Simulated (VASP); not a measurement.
# BaAs2Ru2: the relaxed cell at several levels of theory, part 2 of 3

Aim: relax BaAs2Ru2 at several levels of theory and compare the cells. The starting structure is a computed structure from the Materials Project. The first relaxation on each setting starts from this cell expanded by 3 % in volume.

VASP 6.6.1.

Results so far: PBEsol 20.87 Å³ an atom; LDA 20.39 Å³ an atom; PBE 21.84 Å³ an atom.

## 5. Relaxation with PBEsol + D3(BJ)

Level of this step: PBEsol with D3(BJ); plane waves and PAW (Ba_sv, Ru_pv, As) (VASP).

D3 with Becke-Johnson damping keeps a finite attraction at short range. This run starts from the cell of an earlier relaxation, which isn't shown; the restart sets up the plane waves anew.

INCAR

```
SYSTEM = BaAs2Ru2
PREC = Accurate
ENCUT = 450
EDIFF = 1E-06
NELM = 100
ISMEAR = 1
SIGMA = 0.15
LREAL = .FALSE.
ALGO = Normal
GGA = PS
IVDW = 12
NBANDS = 30
LASPH = .TRUE.
LORBIT = 11
LWAVE = .FALSE.
LCHARG = .FALSE.
KPAR = 8
IBRION = 2
NSW = 50
ISIF = 3
EDIFFG = -0.006
```

POSCAR

```
BaAs2Ru2
1.0
   -4.1198784687      0.0000000000      0.0000000000
    0.0000000000      4.1198784687      0.0000000000
    2.0599392344     -2.0599392344     -5.8845758133
Ba Ru As
1 2 2
Direct
    0.0000000000      0.0000000000      0.0000000000
    0.2500000000      0.7500000000      0.5000000000
    0.7500000000      0.2500000000      0.5000000000
    0.6454695995      0.6454695995      0.2909391990
    0.3545304005      0.3545304005      0.7090608010
```

KPOINTS

```
Automatic mesh
0
Gamma
8 8 8
0 0 0
```

Potentials, in the order of the species: Ba_sv, Ru_pv and As (PBE family, release 64).

Launch:

```bash
mpirun -np 8 vasp_std
```

The program printed:

```text
[banner, memory and clock lines left out]
running    8 mpi-ranks, on    1 nodes
[...]
[... a notice as in an earlier step ...]

 [... a notice as in an earlier step ...]

 LDA part: xc-table for (Slater+PW92), standard interpolation
 POSCAR, INCAR and KPOINTS ok, starting setup
[...]
entering main loop
       N       E                     dE             d eps       ncg     rms          rms(c)
DAV:   1     0.392069134729E+03    0.39207E+03   -0.24236E+04  3844   0.138E+03
DAV:   2    -0.169789615246E+02   -0.40905E+03   -0.39216E+03  4114   0.378E+02
DAV:   3    -0.368096693019E+02   -0.19831E+02   -0.19229E+02  4682   0.760E+01
DAV:   4    -0.372354752242E+02   -0.42581E+00   -0.42427E+00  4548   0.950E+00
[...]
DAV:  12    -0.360202834676E+02   -0.63314E-05   -0.41902E-05  4212   0.372E-02    0.170E-02
DAV:  13    -0.360202803968E+02    0.30708E-05   -0.10140E-05  3674   0.224E-02    0.266E-03
DAV:  14    -0.360202801694E+02    0.22741E-06   -0.16466E-06  3012   0.606E-03
   1 F= -.38378132E+02 E0= -.38377862E+02  d E =-.383781E+02
[...]
reached required accuracy - stopping structural energy minimisation
```

The job ended after 13 s (8 MPI ranks of Intel Xeon 6975P-C (Granite Rapids), shared host; peak memory 2.5 GiB; 98 s of CPU time).

From OUTCAR (step 5):

```text
 Edisp (eV)   -2.35785

  Total      -0.02765    -0.02765    -0.02240     0.00000    -0.00000     0.00000
  in kB      -0.44346    -0.44346    -0.35939     0.00000    -0.00000     0.00000
  external pressure =       -0.42 kB  Pullay stress =        0.00 kB

 POSITION                                       TOTAL-FORCE (eV/Angst)
 -----------------------------------------------------------------------------------
      0.00000      0.00000      0.00000        -0.000000      0.000000      0.000000
      0.00000      2.05994     -2.94229        -0.000000      0.000000      0.000000
     -2.05994     -0.00000     -2.94229         0.000000     -0.000000      0.000000
     -2.05994      2.05994     -1.71205        -0.000000      0.000000      0.002330
      0.00000     -0.00000     -4.17252         0.000000     -0.000000     -0.002330
 -----------------------------------------------------------------------------------
    total drift:                                0.000000      0.000000     -0.000000

  FREE ENERGIE OF THE ION-ELECTRON SYSTEM (eV)
  ---------------------------------------------------
  free  energy   TOTEN  =       -38.3781317072 eV

  energy  without entropy=      -38.3773221631  energy(sigma->0) =      -38.37786186

[... 2 parts as in an earlier step ...]

[... 2 further parts left out ...]
[key lines of the parts left out:]
E-fermi :   7.0586
```

With PBEsol + D3(BJ) the relaxed cell holds 19.976 Å³ an atom, -7.59 % against the starting cell, with a = 4.120 Å and c = 11.769 Å. That is -4.29 % from PBEsol.

## 6. Relaxation with r2SCAN

r2SCAN adds the kinetic-energy density, costs more than a GGA and is run with LASPH. This run starts from the cell of an earlier relaxation, which isn't shown; the restart sets up the plane waves anew.

INCAR, as its differences from that of step 5:

```diff
@@ -9,6 +9,5 @@
 ALGO = Normal
-GGA = PS
-IVDW = 12
+METAGGA = R2SCAN
+LASPH = .TRUE.
 NBANDS = 30
-LASPH = .TRUE.
 LORBIT = 11
```

POSCAR

```
BaAs2Ru2
1.0
   -4.1680410398      0.0000000000      0.0000000000
    0.0000000000      4.1680410398      0.0000000000
    2.0840205199     -2.0840205199     -6.2257390651
Ba Ru As
1 2 2
Direct
    0.0000000000      0.0000000000      0.0000000000
    0.2500000000      0.7500000000      0.5000000000
    0.7500000000      0.2500000000      0.5000000000
    0.6514216122      0.6514216122      0.3028432244
    0.3485783878      0.3485783878      0.6971567756
```

KPOINTS is that of step 5.

Launch:

```bash
mpirun -np 8 vasp_std
```

The program printed:

```text
[banner, memory and clock lines left out]
running    8 mpi-ranks, on    1 nodes
[...]
[... a notice as in an earlier step ...]

 [... a notice as in an earlier step ...]

 LDA part: xc-table for (None), standard interpolation
 POSCAR, INCAR and KPOINTS ok, starting setup
[...]
entering main loop
       N       E                     dE             d eps       ncg     rms          rms(c)
DAV:   1     0.304417687432E+03    0.30442E+03   -0.24860E+04  3948   0.140E+03
DAV:   2    -0.103329628841E+03   -0.40775E+03   -0.39007E+03  4182   0.378E+02
DAV:   3    -0.124104914182E+03   -0.20775E+02   -0.20108E+02  4772   0.767E+01
DAV:   4    -0.124598202938E+03   -0.49329E+00   -0.49148E+00  4606   0.997E+00
[...]
DAV:  13    -0.110691721608E+03   -0.13956E-04   -0.89705E-05  4180   0.514E-02    0.181E-02
DAV:  14    -0.110691718341E+03    0.32670E-05   -0.20086E-05  4110   0.306E-02    0.421E-03
DAV:  15    -0.110691718080E+03    0.26138E-06   -0.14763E-06  3024   0.588E-03
[...]
DAV:   2    -0.110691891502E+03    0.33579E-03   -0.39294E-03  3948   0.461E-01    0.877E-02
DAV:   3    -0.110691714865E+03    0.17664E-03   -0.49714E-04  3924   0.161E-01    0.195E-02
DAV:   4    -0.110691714808E+03    0.57315E-07   -0.63406E-05  4426   0.347E-02    0.813E-03
DAV:   5    -0.110691715772E+03   -0.96442E-06   -0.65641E-06  3738   0.176E-02
   2 F= -.11069172E+03 E0= -.11069087E+03  d E =0.230763E-05
 trial-energy change:    0.000002  1 .order    0.000001   -0.000024    0.000026
 step:   0.4758(harm=  0.4758)  dis= 0.00003  next Energy=  -110.691724 (dE=-0.571E-05)
[...]
N       E                     dE             d eps       ncg     rms          rms(c)
DAV:   1    -0.110691867296E+03   -0.15249E-03   -0.24053E-03  3882   0.410E-01    0.930E-02
DAV:   2    -0.110691775580E+03    0.91717E-04   -0.10900E-03  3942   0.243E-01    0.461E-02
DAV:   3    -0.110691726142E+03    0.49437E-04   -0.13850E-04  3930   0.850E-02    0.103E-02
DAV:   4    -0.110691725653E+03    0.48974E-06   -0.17505E-05  4406   0.183E-02    0.424E-03
DAV:   5    -0.110691724797E+03    0.85574E-06   -0.17433E-06  2760   0.930E-03
   3 F= -.11069172E+03 E0= -.11069087E+03  d E =-.671686E-05
[...]
reached required accuracy - stopping structural energy minimisation
```

The job ended after 72 s (8 MPI ranks; peak memory 2.7 GiB).

OUTCAR, selected parts (step 6):

```text
  Total        0.0163519      0.0163519     -0.0119293      0.0000000      0.0000000      0.0000000
  in kB        0.2423168      0.2423168     -0.1767789      0.0000000      0.0000000      0.0000000
  external PRESSURE =       0.1026182 kB  Pullay stress =       0.0000000 kB

 POSITION                                       TOTAL-FORCE (eV/Angst)
 -----------------------------------------------------------------------------------
      2.08384     -2.08384     -6.22454        -0.000000      0.000000      0.000000
      0.00000      2.08384     -3.11227         0.000000     -0.000000      0.000000
     -2.08384      0.00000     -3.11227        -0.000000     -0.000000      0.000000
     -2.08384      2.08384     -1.88509         0.000000     -0.000000      0.003432
     -0.00000      0.00000     -4.33945        -0.000000      0.000000     -0.003432
 -----------------------------------------------------------------------------------
    total drift:                                0.000000      0.000000     -0.000000

  FREE ENERGIE OF THE ION-ELECTRON SYSTEM (eV)
  ---------------------------------------------------
  free  energy   TOTEN  =      -110.6917247969 eV

  energy  without entropy=     -110.6891642891  energy(sigma->0) =     -110.69087129

[... 2 parts as in an earlier step ...]

[... 2 further parts left out ...]
[key lines of the parts left out:]
E-fermi :   6.4560
```

With r2SCAN the relaxed cell holds 21.624 Å³ an atom, +0.03 % against the starting cell, with a = 4.168 Å and c = 12.449 Å. That is +3.60 % from PBEsol.

## 7. Relaxation with r2SCAN + rVV10

rVV10 adds a nonlocal correlation energy for dispersion. This run starts from the cell of an earlier relaxation, which isn't shown; the restart sets up the plane waves anew.

INCAR, as its differences from that of step 6:

```diff
@@ -10,2 +10,6 @@
 METAGGA = R2SCAN
+LUSE_VDW = .TRUE.
+IVDW_NL = 2
+BPARAM = 11.95
+CPARAM = 0.0093
 LASPH = .TRUE.
```

POSCAR

```
BaAs2Ru2
1.0
   -4.1589076088      0.0000000000      0.0000000000
    0.0000000000      4.1589076088      0.0000000000
    2.0794538044     -2.0794538044     -6.1703643699
Ba Ru As
1 2 2
Direct
    0.0000000000      0.0000000000      0.0000000000
    0.2500000000      0.7500000000      0.5000000000
    0.7500000000      0.2500000000      0.5000000000
    0.6503959804      0.6503959804      0.3007919608
    0.3496040196      0.3496040196      0.6992080392
```

KPOINTS is that of step 6.

Launch:

```bash
mpirun -np 8 vasp_std
```

The program printed:

```text
[banner, memory and clock lines left out]
running    8 mpi-ranks, on    1 nodes
[...]
[... a notice as in an earlier step ...]

|                                                                             |
|               ----> ADVICE to this user running VASP <----                  |
|                                                                             |
|     You have switched on vdW-DFT.                                           |
|     This routine was written and supplied by Jiri Klimes. We recommend      |
|     that you carefully read and cite the following publications:            |
|       J. Klimes, D.R. Bowler, A. Michelides                                 |
|          J. Phys.: Cond Matt. 22 022201 (2010)                              |
|       J. Klimes, D.R. Bowler, A. Michelides                                 |
|          Phys. Rev. B. 83, 195131 (2011)                                    |
|     and references therein.                                                 |
[...]
Total rVV10 correction in eV:      0.9881902    53.5703429
Total rVV10 correction in eV:      0.9881902    53.5703429
Total rVV10 correction in eV:      0.9881902    53.5703429
DAV:  15    -0.109696943404E+03    0.28012E-06   -0.12634E-06  2744   0.558E-03
Total rVV10 correction in eV:      0.9881862    53.5703429
Total rVV10 correction in eV:      0.9881862    53.5703429
Total rVV10 correction in eV:      0.9881862    53.5703429
Total rVV10 correction in eV:      0.9881862    53.5703429
Total rVV10 correction in eV:      0.9881862    53.5703429
Total rVV10 correction in eV:      0.9881862    53.5703429
Total rVV10 correction in eV:      0.9881862    53.5703429
Total rVV10 correction in eV:      0.9881862    53.5703429
Total rVV10 correction in eV:      0.9881901    53.5703429
Total rVV10 correction in eV:      0.9881901    53.5703429
Total rVV10 correction in eV:      0.9881901    53.5703429
Total rVV10 correction in eV:      0.9881901    53.5703429
Total rVV10 correction in eV:      0.9881901    53.5703429
Total rVV10 correction in eV:      0.9881901    53.5703429
Total rVV10 correction in eV:      0.9881901    53.5703429
Total rVV10 correction in eV:      0.9881901    53.5703429
   1 F= -.10969694E+03 E0= -.10969621E+03  d E =-.109697E+03
[...]
reached required accuracy - stopping structural energy minimisation
```

The job ended after 70 s (8 MPI ranks; peak memory 3.9 GiB; 9.2 min of CPU time).

OUTCAR, selected parts (step 7):

```text
  Total       -0.0054882     -0.0054882     -0.0164104      0.0000000      0.0000000     -0.0000000
  in kB       -0.0823893     -0.0823893     -0.2463542      0.0000000      0.0000000     -0.0000000
  external PRESSURE =      -0.1370442 kB  Pullay stress =       0.0000000 kB

 POSITION                                       TOTAL-FORCE (eV/Angst)
 -----------------------------------------------------------------------------------
      0.00000      0.00000      0.00000        -0.000000      0.000000      0.000000
      0.00000      2.07945     -3.08518        -0.000000     -0.000000      0.000000
     -2.07945      0.00000     -3.08518         0.000000      0.000000     -0.000000
     -2.07945      2.07945     -1.85600        -0.000000      0.000000      0.000881
      0.00000      0.00000     -4.31437         0.000000     -0.000000     -0.000881
 -----------------------------------------------------------------------------------
    total drift:                                0.000000      0.000000     -0.000000

  FREE ENERGIE OF THE ION-ELECTRON SYSTEM (eV)
  ---------------------------------------------------
  free  energy   TOTEN  =      -109.6969434040 eV

  energy  without entropy=     -109.6947353005  energy(sigma->0) =     -109.69620737

[... 2 parts as in an earlier step ...]

[... 2 further parts left out ...]
[key lines of the parts left out:]
E-fermi :   6.5461
```

With r2SCAN + rVV10 the relaxed cell holds 21.345 Å³ an atom, -1.26 % against the starting cell, with a = 4.159 Å and c = 12.341 Å. That is +2.27 % from PBEsol.

## 8. Relaxation with vdW-DF-cx

vdW-DF-cx takes its exchange from the same plasmon model as its correlation. This run starts from the cell of an earlier relaxation, which isn't shown; the restart sets up the plane waves anew.

INCAR, as its differences from that of step 7:

```diff
@@ -9,7 +9,5 @@
 ALGO = Normal
-METAGGA = R2SCAN
+GGA = CX
+AGGAC = 0
 LUSE_VDW = .TRUE.
-IVDW_NL = 2
-BPARAM = 11.95
-CPARAM = 0.0093
 LASPH = .TRUE.
```

POSCAR

```
BaAs2Ru2
1.0
   -4.1625809306      0.0000000000      0.0000000000
    0.0000000000      4.1625809306      0.0000000000
    2.0812904653     -2.0812904653     -6.0496264995
Ba Ru As
1 2 2
Direct
    0.0000000000      0.0000000000      0.0000000000
    0.2500000000      0.7500000000      0.5000000000
    0.7500000000      0.2500000000      0.5000000000
    0.6475969715      0.6475969715      0.2951939430
    0.3524030285      0.3524030285      0.7048060570
```

KPOINTS is that of step 7.

Launch:

```bash
mpirun -np 8 vasp_std
```

The program printed:

```text
[banner, memory and clock lines left out]
running    8 mpi-ranks, on    1 nodes
[...]
[... a notice as in an earlier step ...]

 [... a notice as in an earlier step ...]

 [... a notice as in an earlier step ...]

 LDA part: xc-table for (Slater+PW92), standard interpolation
 POSCAR, INCAR and KPOINTS ok, starting setup
[...]
entering main loop
       N       E                     dE             d eps       ncg     rms          rms(c)
DAV:   1     0.399451134345E+03    0.39945E+03   -0.24198E+04  3860   0.137E+03
DAV:   2    -0.377900439716E+01   -0.40323E+03   -0.38685E+03  4074   0.373E+02
DAV:   3    -0.236002585797E+02   -0.19821E+02   -0.19223E+02  4760   0.749E+01
DAV:   4    -0.240425783005E+02   -0.44232E+00   -0.44098E+00  4542   0.953E+00
[...]
DAV:  12    -0.229979930383E+02   -0.19008E-04   -0.54605E-05  4320   0.372E-02    0.151E-02
DAV:  13    -0.229979914797E+02    0.15586E-05   -0.90571E-06  3846   0.202E-02    0.276E-03
DAV:  14    -0.229979914843E+02   -0.46648E-08   -0.13230E-06  2756   0.573E-03
   1 F= -.22997991E+02 E0= -.22997490E+02  d E =-.229980E+02
[...]
reached required accuracy - stopping structural energy minimisation
```

Elapsed: 51 s, on 8 MPI ranks; peak memory 4.5 GiB.

[end of part 2 of 3]

[Lines on the potential files, build, host, timing and source positions are cut from VASP's logs without a mark.]

[Logs are printed without paths, hosts, clocks, repeated set-up lines and the standing remarks that a program may print on its own settings, such as how far it seeks lower states.]

[Hosts, paths, dates, database ids (printed as entryN), source tags and the programs' standing remarks are cut or masked in the printed files.]
